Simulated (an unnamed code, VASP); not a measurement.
# NiPS3 in two plane-wave programs, part 2 of 2

Wanted: the spread between two codes on one cell, functional and k mesh.

VASP 6.6.1 and the unnamed code.

So far. Step 2 (VASP: single point, PBE, DFT+U): The run ends at a pressure of 1.58 GPa, with forces up to 0.50 eV/Å.

## 3. The unnamed code: single point, PBE, DFT+U

Level of this step: the unnamed code beside VASP: Kohn-Sham DFT, plane waves, PBE, DFT+U (unnamed code).

The unnamed code runs on its default PAW (the set named soft_2) files.

The same cell, functional, mesh and smearing now go to the unnamed code, which takes its cutoff from its data sets.

input.yaml

```yaml
crystal:
  lattice:
    - [2.909775, -5.042021, 0.0]
    - [5.81955, 10.084042, 0.0]
    - [-1.926332, 0.0, 6.62143]
  atoms:
    - { symbol: Ni, position: [0.333132, 0.333434, 0.0], spin: 2.0 }
    - { symbol: Ni, position: [0.333132, 0.833434, 0.0], spin: -2.0 }
    - { symbol: Ni, position: [0.666868, 0.166566, 0.0], spin: 2.0 }
    - { symbol: Ni, position: [0.666868, 0.666566, 0.0], spin: -2.0 }
    - { symbol: P, position: [0.055214, 0.027607, 0.164881] }
    - { symbol: P, position: [0.055214, 0.527607, 0.164881] }
    - { symbol: P, position: [0.944786, 0.472393, 0.835119] }
    - { symbol: P, position: [0.944786, 0.972393, 0.835119] }
    - { symbol: S, position: [0.076291, 0.211024, 0.229231] }
    - { symbol: S, position: [0.076291, 0.711024, 0.229231] }
    - { symbol: S, position: [0.577952, 0.4618545, 0.770769] }
    - { symbol: S, position: [0.577952, 0.9618545, 0.770769] }
    - { symbol: S, position: [0.269521, 0.1347605, 0.770654] }
    - { symbol: S, position: [0.269521, 0.6347605, 0.770654] }
    - { symbol: S, position: [0.730479, 0.3652395, 0.229346] }
    - { symbol: S, position: [0.730479, 0.8652395, 0.229346] }
    - { symbol: S, position: [0.422048, 0.0381455, 0.229231] }
    - { symbol: S, position: [0.422048, 0.5381455, 0.229231] }
    - { symbol: S, position: [0.923709, 0.288976, 0.770769] }
    - { symbol: S, position: [0.923709, 0.788976, 0.770769] }
hamiltonian:
  xc: pbe
  pseudopotentials: { kind: paw }
  hubbard: { sites: [{ species: Ni, l: d, u_eff: 6.0 }] }
magnetization:
  spin_polarized: true
kpoints:
  mp_grid: { grid: [6, 3, 4] }
scf:
  occupations: { method: fermi_dirac, width: 0.02 }
  n_extra_bands: 15
output:
  forces: true
  stress: true
  eigenvalues: true
  write_density: true
  write_potential: true
  elf: true
  volumetric_format: npy
```

Launch:

```bash
$ dft run input.yaml --threads 8 --pin off --max-ram 18432MiB --backend cpu --events-out ev --progress --plain --runs-dir out
```

Numbers of over 12 decimals in the logs are rounded to 6 here.

The log of the run:

```text
Ni: projections on atomic orbitals take those of the free atom [Ne] 3s2 3p6 3d8 4s2, of charge +0.00 (hamiltonian.pseudopotentials.projection_atoms); the dataset's partial waves leave at most 1.6e-6 of an orbital's norm unspanned inside its sphere
P: projections on atomic orbitals take those of the free atom [Ne] 3s2 3p3, of charge +0.00 (hamiltonian.pseudopotentials.projection_atoms); the dataset's partial waves leave at most 1.0e-7 of an orbital's norm unspanned inside its sphere
S: projections on atomic orbitals take those of the free atom [Ne] 3s2 3p4, of charge +0.00 (hamiltonian.pseudopotentials.projection_atoms); the dataset's partial waves leave at most 1.6e-7 of an orbital's norm unspanned inside its sphere
scf.n_extra_bands = 15 over 82 filled bands (N_el = 164.0): the run solves 97 bands
Engine: dft, aarch64-unknown-linux-gnu
Pseudopotentials: kind: paw
Pseudopotential: Ni, paw, valence charge 18, recommended cutoff 420 eV (normal), Ni.paw
Pseudopotential: P, paw, valence charge 5, recommended cutoff 420 eV (normal), P.paw
Pseudopotential: S, paw, valence charge 6, recommended cutoff 420 eV (normal), S.paw
Functional definition: PBE
  parameter kappa = 0.804
  parameter beta = 0.066725
  exchange = pbe_x(kappa = kappa, mu = beta*pi^2/3)
  correlation = pbe_c(beta = beta)
Crystal: 20 atoms, lattice volume = 388.576 Å³
Basis set: ecut = 420 eV, 7579 PW (Γ), exchange–correlation on 80×160×96 points (8 copies of the dense FFT grid, shifted against one another)
Bands: 97, of which v1, the nominal top of the filled ones, is band 82 counted from 1 (81 counted from 0)
Symmetry: 2 space group operations
Space group: P-1 (ITA 2), of the structure as read, at distance tolerance 7.3e-5 Å
Magnetic group: BNS 2.7 (UNI 7), of the structure as read, at distance tolerance 7.3e-5 Å
k-points: 38 of 72
Non-local potential: Ni, projectors of the file, l = 0: 3, l = 1: 2, l = 2: 3, l = 3: 1
Non-local potential: P, projectors of the file, l = 0: 2, l = 1: 2, l = 2: 2
Non-local potential: S, projectors of the file, l = 0: 2, l = 1: 2, l = 2: 2
PAW form: soft (Blöchl's): semilocal exchange-correlation on the pseudo side does not see the compensation charge
PAW one-centre angular grid: Ni, 590 points (default); XC on 64 Gauss nodes
PAW one-centre angular grid: P, 110 points (default); XC on 64 Gauss nodes
PAW one-centre angular grid: S, 110 points (default); XC on 64 Gauss nodes
Initial density: superposition of atomic densities (chi_scale 0.1, normalization cell, long waves kept (reshape's long-wave potential 0.11 eV rms))
Starting moments: Σ|m| = 8 μB on 4 of 20 sites
Starting magnetic order: antiferromagnet; a translation exchanges its spin sublattices: spin-degenerate at every k-point
Initial wavefunctions: pseudopotential atomic-orbital guess
Functional: x = pbe(κ = 0.804, μ = 0.219515), c = pbe(β = 0.066725)
SCF iter   1: F=—  HF=-37214.379494 eV  |F-HF|=—  |Δ(HF+E_count)|=         —  Δρ=1.18e-1 (↑1.18e-1 ↓1.18e-1)  dr2=1.35e2  dr2_m=2.09e1  M=0.000 μB ∫|m|=3.243 μB  β_m=0.30  ethr=3.10e-3  ⟨swp⟩=8.2  Hψ=16930  notcnv=0  defer=7
preconditioner: auto → Kerker (q_TF=auto, 2.363 Å⁻¹)  [metal: Δε(μ)=0.020 eV  Ē_g=9.206 eV  σ=0.020 eV  W_gap=0.24  n_scr=90 (ndim 8)  ℏωp=21.6 eV  f_vac=0.053  D(μ)=4.44/eV (n_scr^D=22)]
spin=Collinear: Kerker preconditioning applied to the charge; magnetization (m = ρ↑ − ρ↓) channel mixes plain (no charge-response kernel on spin).
SCF iter   2: F=—  HF=-37202.984482 eV  |F-HF|=—  |Δ(HF+E_count)|=    1.14e1  Δρ=3.23e-2 (↑3.23e-2 ↓3.23e-2)  dr2=1.03e1  dr2_m=9.71e-1  M=0.000 μB ∫|m|=6.445 μB  β_m=0.30  ethr=3.10e-3  ⟨swp⟩=4.0  Hψ=9797  notcnv=0  defer=235
preconditioner: auto → Resta (q_TF=auto, 2.363 Å⁻¹)  ε∞=7.6  [insulator: Δε(μ)=0.760 eV  Ē_g=8.433 eV  σ=0.020 eV  W_gap=1.00  n_scr=90 (ndim 8)  ℏωp=21.6 eV  f_vac=0.044  D(μ)=0.00/eV (n_scr^D=0)  ε∞_Penn≈7.6]
spin=Collinear: Resta preconditioning applied to the charge; magnetization (m = ρ↑ − ρ↓) channel mixes plain (no charge-response kernel on spin).
SCF iter   3: F=—  HF=-37202.258966 eV  |F-HF|=—  |Δ(HF+E_count)|=   7.26e-1  Δρ=2.11e-2 (↑2.11e-2 ↓2.11e-2)  dr2=7.17e0  dr2_m=7.22e-1  M=0.000 μB ∫|m|=6.328 μB  β_m=0.30  ethr=3.10e-3  ⟨swp⟩=2.1  Hψ=7530  notcnv=0  defer=259
SCF iter   4: F=—  HF=-37201.793458 eV  |F-HF|=—  |Δ(HF+E_count)|=   4.66e-1  Δρ=1.52e-2 (↑1.52e-2 ↓1.52e-2)  dr2=1.61e0  dr2_m=4.22e-1  M=0.000 μB ∫|m|=6.950 μB  β_m=1.00  ethr=3.10e-3  ⟨swp⟩=3.0  Hψ=6466  notcnv=0  defer=267
SCF iter   5: F=—  HF=-37202.698273 eV  |F-HF|=—  |Δ(HF+E_count)|=   9.05e-1  Δρ=6.31e-3 (↑6.31e-3 ↓6.31e-3)  dr2=4.49e-1  dr2_m=2.02e-2  M=0.000 μB ∫|m|=7.205 μB  β_m=1.00  ethr=9.81e-4  ⟨swp⟩=2.2  Hψ=5293  notcnv=0  defer=328
SCF iter   6: F=—  HF=-37203.322664 eV  |F-HF|=—  |Δ(HF+E_count)|=   6.24e-1  Δρ=2.45e-3 (↑2.45e-3 ↓2.45e-3)  dr2=3.99e-2  dr2_m=4.66e-4  M=0.000 μB ∫|m|=7.240 μB  β_m=0.30  ethr=2.74e-4  ⟨swp⟩=3.0  Hψ=6070  notcnv=0  defer=418
Mixer restart at iter 6: flushing history
spin-set hold released at iteration 6 (site moments contracting): the magnetisation degrees of freedom join the quasi-Newton model from the next iteration; the mixer history was flushed
SCF iter   7: F=—  HF=-37203.772963 eV  |F-HF|=—  |Δ(HF+E_count)|=   4.50e-1  Δρ=5.09e-3 (↑5.09e-3 ↓5.09e-3)  dr2=2.18e-1  dr2_m=5.06e-2  M=0.000 μB ∫|m|=7.384 μB  β_m=0.30  ethr=2.43e-5  ⟨swp⟩=4.3  Hψ=8262  notcnv=0  defer=417
SCF iter   8: F=—  HF=-37203.978496 eV  |F-HF|=—  |Δ(HF+E_count)|=   2.06e-1  Δρ=4.52e-3 (↑4.52e-3 ↓4.52e-3)  dr2=1.33e-1  dr2_m=4.99e-2  M=0.000 μB ∫|m|=7.407 μB  β_m=0.36  ethr=2.43e-5  ⟨swp⟩=2.0  Hψ=5294  notcnv=0  defer=417
SCF iter   9: F=—  HF=-37204.424767 eV  |F-HF|=—  |Δ(HF+E_count)|=   4.46e-1  Δρ=3.89e-3 (↑3.89e-3 ↓3.89e-3)  dr2=1.13e-1  dr2_m=3.42e-2  M=0.000 μB ∫|m|=7.523 μB  β_m=0.59  ethr=2.43e-5  ⟨swp⟩=4.3  Hψ=8781  notcnv=0  defer=410
SCF iter  10: F=—  HF=-37204.519628 eV  |F-HF|=—  |Δ(HF+E_count)|=   9.49e-2  Δρ=3.20e-4 (↑3.20e-4 ↓3.20e-4)  dr2=1.02e-3  dr2_m=6.97e-5  M=0.000 μB ∫|m|=7.560 μB  β_m=0.79  ethr=2.43e-5  ⟨swp⟩=3.5  Hψ=8381  notcnv=0  defer=402
SCF iter  11: F=—  HF=-37204.520396 eV  |F-HF|=—  |Δ(HF+E_count)|=   7.68e-4  Δρ=4.59e-4 (↑4.59e-4 ↓4.59e-4)  dr2=1.57e-3  dr2_m=1.77e-4  M=0.000 μB ∫|m|=7.545 μB  β_m=0.79  ethr=6.19e-7  ⟨swp⟩=2.5  Hψ=7102  notcnv=0  defer=402
SCF iter  12: F=—  HF=-37204.520396 eV  |F-HF|=—  |Δ(HF+E_count)|=   2.55e-7  Δρ=9.61e-5 (↑9.61e-5 ↓9.61e-5)  dr2=7.87e-5  dr2_m=9.60e-6  M=0.000 μB ∫|m|=7.545 μB  β_m=0.90  ethr=6.19e-7  ⟨swp⟩=2.0  Hψ=5336  notcnv=0  defer=402
SCF iter  13: F=—  HF=-37204.520425 eV  |F-HF|=—  |Δ(HF+E_count)|=   2.91e-5  Δρ=6.90e-5 (↑6.90e-5 ↓6.90e-5)  dr2=3.78e-5  dr2_m=5.05e-6  M=0.000 μB ∫|m|=7.546 μB  β_m=0.95  ethr=4.80e-8  ⟨swp⟩=2.6  Hψ=6548  notcnv=0  defer=402
SCF iter  14: F=—  HF=-37204.520433 eV  |F-HF|=—  |Δ(HF+E_count)|=   7.59e-6  Δρ=1.30e-5 (↑1.30e-5 ↓1.30e-5)  dr2=5.85e-7  dr2_m=2.68e-7  M=0.000 μB ∫|m|=7.545 μB  β_m=0.94  ethr=2.30e-8  ⟨swp⟩=2.1  Hψ=5170  notcnv=0  defer=402
SCF iter  15: F=—  HF=-37204.520434 eV  |F-HF|=—  |Δ(HF+E_count)|=   1.41e-6  Δρ=8.32e-6 (↑8.32e-6 ↓8.32e-6)  dr2=6.10e-7  dr2_m=5.68e-8  M=0.000 μB ∫|m|=7.545 μB  β_m=0.97  ethr=3.57e-10  ⟨swp⟩=3.0  Hψ=7882  notcnv=0  defer=402
SCF iter  16: F=-37204.520435 eV  HF=-37204.520435 eV  |F-HF|=9.94e-9  |Δ(HF+E_count)|=   1.45e-7  Δρ=1.70e-6 (↑1.70e-6 ↓1.70e-6)  dr2=2.01e-8  dr2_m=3.15e-9  M=0.000 μB ∫|m|=7.545 μB  ethr=6.10e-11  ⟨swp⟩=19.3  Hψ=38174  notcnv=0
SCF 1 converged in 16 iterations: F = -37204.520435 eV  dr2 = 2.01e-8
  greatest PAW one-centre occupation: 1.002 electrons in one spin orbital (limit 2), on the Ni atom at site 3 (counted from 0), in its partial waves of l = 1
SCF converged after 16 iterations
Magnetization: 0.0000 μB (82.0000 up, 82.0000 down)
Absolute magnetization: 7.5412 μB (∫|ρ↑−ρ↓|, with the PAW one-centre terms)
Spin contamination: 3.9327 ħ² per cell (⟨S²⟩ above its minimum at these occupations)
Per-site moments (μB) at R_I (Å): [(1.491299, 1.003862), (-1.491299, 1.003862), (1.491299, 1.003862), (-1.491299, 1.003862), (9.112025685112996e-5, 0.848414), (-9.112025685116807e-5, 0.848414), (9.112025685111776e-5, 0.848414), (-9.112025685117415e-5, 0.848414), (0.055980, 0.848414), (-0.055980, 0.848414), (0.000125473, 0.848414), (-0.000125473, 0.848414), (0.055212, 0.849226), (-0.055212, 0.849226), (0.055212, 0.849226), (-0.055212, 0.849226), (0.000125473, 0.848414), (-0.000125473, 0.848414), (0.055980, 0.848414), (-0.055980, 0.848414)]
Free energy (F): -37204.520435 eV
Harris-Foulkes:  -37204.520435 eV  (|F-HF|=9.94e-9)
Internal energy: -37204.520435 eV  (E = F + TS)
E sigma→0 (E₀):  -37204.520435 eV
Fermi energy:    7.055741 eV
--- Per-component energies (eV) ---
  E_band       = -2096.108662
  E_kinetic    = 2684.950730
  E_local      = -27398.858972  (includes V_loc(G=0)·N_el)
  E_nonlocal   = 3037.265993
  E_hartree    = 11797.381092
  E_xc         = -1747.213773
  E_vxc        = -1725.039884  (∫ρ·V_xc dr)
  E_hubbard    = 5.480912  (on-site DFT+U / exact-exchange correction)
  E_vhub       = -90.627727  (the Hubbard potential's part of the band-sum identity)
  E_paw        = -16006.736389  (= ΣΔE_a)
  E_vpaw       = -2198.578280  (= ΣTr[D̂ρ^β])
  E_aug_tail   = 0.002143  (compensation charges beyond the density's cutoff)
  E_ewald      = -9576.792170
  E_smearing   = -0.000000  (= −TS)
  E_closure    = 0.000000  (closes the sum)
  Σ components = -37204.520435   (vs F -37204.520435, Δ=0.00e0)
--- Forces (eV/Å), atoms counted from 1 ---
  atom   1  Ni     0.00728426     0.00106353    -0.00001636
  atom   2  Ni     0.00728426     0.00106353    -0.00001636
  atom   3  Ni    -0.00728426    -0.00106353     0.00001636
  atom   4  Ni    -0.00728426    -0.00106353     0.00001636
  atom   5  P      0.00654141    -0.00132497    -0.20200060
  atom   6  P      0.00654141    -0.00132497    -0.20200060
  atom   7  P     -0.00654141     0.00132497     0.20200060
  atom   8  P     -0.00654141     0.00132497     0.20200060
  atom   9  S     -0.18731611    -0.31456854     0.41300926
  atom  10  S     -0.18731611    -0.31456854     0.41300926
  atom  11  S      0.18529274    -0.31735951    -0.42071791
  atom  12  S      0.18529274    -0.31735951    -0.42071791
  atom  13  S     -0.36768156    -0.00314430    -0.41415541
  atom  14  S     -0.36768156    -0.00314430    -0.41415541
  atom  15  S      0.36768156     0.00314430     0.41415541
  atom  16  S      0.36768156     0.00314430     0.41415541
  atom  17  S     -0.18529274     0.31735951     0.42071791
  atom  18  S     -0.18529274     0.31735951     0.42071791
  atom  19  S      0.18731611     0.31456854    -0.41300926
  atom  20  S      0.18731611     0.31456854    -0.41300926
  max |Σ_I F_I| component: 5.55e-17 eV/Å
--- Stress (GPa, compression-positive) ---
        2.486942       0.010935      -0.043526
        0.010914       2.432043       0.011797
       -0.043607       0.011859       3.579034
  P = ⅓ Tr σ = 2.8327 GPa (28.327 kbar)
--- Band table (eV; the first three rows and the last of 76) ---
  k-point 0 ↑: bands = [... 78 lower, 5.7622, 5.7794, 5.8235, 5.8716, 8.1656, 8.1864, 8.3431, 8.4026, ... 11 higher]
  k-point 1 ↑: bands = [... 78 lower, 5.7282, 5.7876, 5.8633, 5.9080, 8.1394, 8.1912, 8.3867, 8.4224, ... 11 higher]
  k-point 2 ↑: bands = [... 78 lower, 5.7205, 5.8309, 5.8600, 5.8906, 8.1294, 8.2084, 8.4119, 8.4392, ... 11 higher]
  k-point 37 ↓: bands = [... 78 lower, 5.6527, 5.7550, 5.9203, 5.9736, 8.1641, 8.1782, 8.2590, 8.2916, ... 11 higher]
Occupation matrices written to <dir>
```

Run time: 77 s. Hardware: 8 threads of Arm Neoverse N1, shared host; peak memory 3.6 GiB; 10 min of CPU time.

The column dr2 measures how far the density is from self-consistency, as an energy; F and HF (Harris–Foulkes) agree once it is small.

The run ends at a pressure of 2.83 GPa, with forces up to 0.56 eV/Å.

## 4. Side by side

Known differences besides the PAW data sets themselves: U acts on the PAW sphere in VASP and on atomic orbitals in the unnamed code, so only states and trends compare; the data sets hold 164 valence electrons in the unnamed code (default PAW (the set named soft_2) files) and 132 in VASP; the cutoff is 420 eV in the unnamed code and 350 eV in VASP (PREC = Normal, projectors in real space); site moments are counted in spheres of each program's own size. Total energies have different zeros and are not compared.

Both answers:

| quantity | unnamed code | VASP | difference |
| --- | --- | --- | --- |
| pressure (GPa) | 2.83 | 1.58 | +1.25 |
| gap on the k mesh (eV) | 1.974 | 2.150 | -0.176 |
| moment on Ni1 (μB) | 1.49 | 1.55 | -0.06 |
| moment on Ni2 (μB) | -1.49 | -1.55 | +0.06 |
| moment on Ni3 (μB) | 1.49 | 1.55 | -0.06 |
| moment on Ni4 (μB) | -1.49 | -1.55 | +0.06 |
| moment on S10 (μB) | -0.06 | -0.06 | 0.00 |
| moment on S9 (μB) | 0.06 | 0.06 | 0.00 |
| moment on S19 (μB) | 0.06 | 0.06 | 0.00 |
| moment on S20 (μB) | -0.06 | -0.06 | 0.00 |

Forces on 10 of the 20 atoms, picked by the larger force of the two programs (eV/Å; atoms numbered as in POSCAR):

| atom | unnamed code x, y, z | VASP x, y, z |
| --- | --- | --- |
| S10 | -0.187, -0.315, 0.413 | -0.192, -0.325, 0.317 |
| S11 | 0.185, -0.317, -0.421 | 0.192, -0.332, -0.324 |
| S12 | 0.185, -0.317, -0.421 | 0.192, -0.332, -0.324 |
| S13 | -0.368, -0.003, -0.414 | -0.380, -0.004, -0.319 |
| S14 | -0.368, -0.003, -0.414 | -0.380, -0.004, -0.319 |
| S15 | 0.368, 0.003, 0.414 | 0.380, 0.004, 0.319 |
| S16 | 0.368, 0.003, 0.414 | 0.380, 0.004, 0.319 |
| S17 | -0.185, 0.317, 0.421 | -0.192, 0.332, 0.324 |
| S18 | -0.185, 0.317, 0.421 | -0.192, 0.332, 0.324 |
| S20 | 0.187, 0.315, -0.413 | 0.192, 0.325, -0.317 |

The forces differ by 44 meV/Å r.m.s., which is 19.0 % of the r.m.s. force of 0.23 eV/Å (both taken over all components).

## 5. Outcome

```yaml
difference_in_moment_on_ni1_single_point_pbe_dft_u: -0.061 μB
```

The difference in moment on Ni1 is -0.061 μB (single point, PBE, DFT+U). How closely two codes agree says nothing of how well the functional describes the real material.

[Lines on the potential files, build, host, timing and source positions are cut from VASP's logs without a mark.]

[Logs are printed without paths, hosts, clocks, repeated set-up lines and the standing remarks that a program may print on its own settings, such as how far it seeks lower states.]

[Hosts, paths, dates, database ids (printed as entryN), source tags and the programs' standing remarks are cut or masked in the printed files.]
